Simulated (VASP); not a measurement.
A VASP 6.6.1 single-point calculation on HCl

INCAR

```
SIGMA = 0.02
LWAVE = .FALSE.
ISMEAR = -1
PREC = Accurate
ENCUT = 520
NBANDS = 8
NSW = 0
LREAL = .FALSE.
IBRION = -1
GGA = PE
ISIF = 2
LCHARG = .FALSE.
EDIFF = 1E-7
LASPH = .FALSE.
NELM = 120
```

KPOINTS

```
KPOINTS created by Atomic Simulation Environment
0
Gamma
10 10 10
0 0 0
```

POSCAR

```
H  Cl
 1.0000000000000000
    -2.0313762160000000    2.0326228425999999    2.7238363206999998
     2.0313762160000000   -2.0326228425999999    2.7238363206999998
     2.0313762160000000    2.0326228425999999   -2.7238363206999998
 H   Cl
   1   1
Cartesian
  0.0000000000000001  0.0000000000000001  3.9003647681333051
  0.0000000000000000 -0.0000000000000001  5.1863531977218953
```

The recommended PBE PAW datasets give the neutral cell 8 valence electrons.

Command

```
mpirun -np 1 vasp_std
```

Problem. Predict the outcome of this run.

Solution. It converged. Results: gap between bands v and c on the k mesh 5.30 eV; least direct gap on the k mesh 5.30 eV; pressure 0.4 GPa; largest force 0.11 eV/Å. Band v is the last that the valence electrons fill when counted band by band, and c is the next.

OSZICAR

```
N       E                     dE             d eps       ncg     rms          rms(c)
DAV:   1     0.265058769308E+02    0.26506E+02   -0.33115E+03  2744   0.775E+02
DAV:   2    -0.505920640307E+01   -0.31565E+02   -0.30801E+02  3824   0.119E+02
DAV:   3    -0.631357947418E+01   -0.12544E+01   -0.12544E+01  3288   0.292E+01
DAV:   4    -0.632045774010E+01   -0.68783E-02   -0.68783E-02  4440   0.239E+00
DAV:   5    -0.632046554945E+01   -0.78094E-05   -0.78094E-05  3504   0.711E-02    0.773E+00
DAV:   6    -0.619815954405E+01    0.12231E+00   -0.24047E-01  2840   0.284E+00    0.452E+00
DAV:   7    -0.617764748170E+01    0.20512E-01   -0.14240E-01  3312   0.232E+00    0.112E+00
DAV:   8    -0.617812867456E+01   -0.48119E-03   -0.10094E-02  3328   0.771E-01    0.164E-01
DAV:   9    -0.617821626821E+01   -0.87594E-04   -0.37202E-04  3688   0.165E-01    0.557E-02
DAV:  10    -0.617831405308E+01   -0.97785E-04   -0.89192E-05  2864   0.814E-02    0.934E-03
DAV:  11    -0.617832266991E+01   -0.86168E-05   -0.65318E-06  4008   0.233E-02    0.178E-02
DAV:  12    -0.617832353486E+01   -0.86496E-06   -0.36284E-07  3168   0.571E-03    0.780E-03
DAV:  13    -0.617832442608E+01   -0.89122E-06   -0.86718E-07  2896   0.809E-03    0.136E-03
DAV:  14    -0.617832446074E+01   -0.34651E-07   -0.22610E-08  4088   0.140E-03
   1 F= -.61783245E+01 E0= -.61783245E+01  d E =-.110702E-11
```

On sound settings PBE gives a gap of 5.32 eV on its mesh and a pressure of 0.4 GPa for the intended cell.

The VASP run behind this (2 atoms in its input) took 69 s of wall time on one MPI rank of Intel Xeon Platinum 8488C. The host was shared with other jobs, which can slow a run.
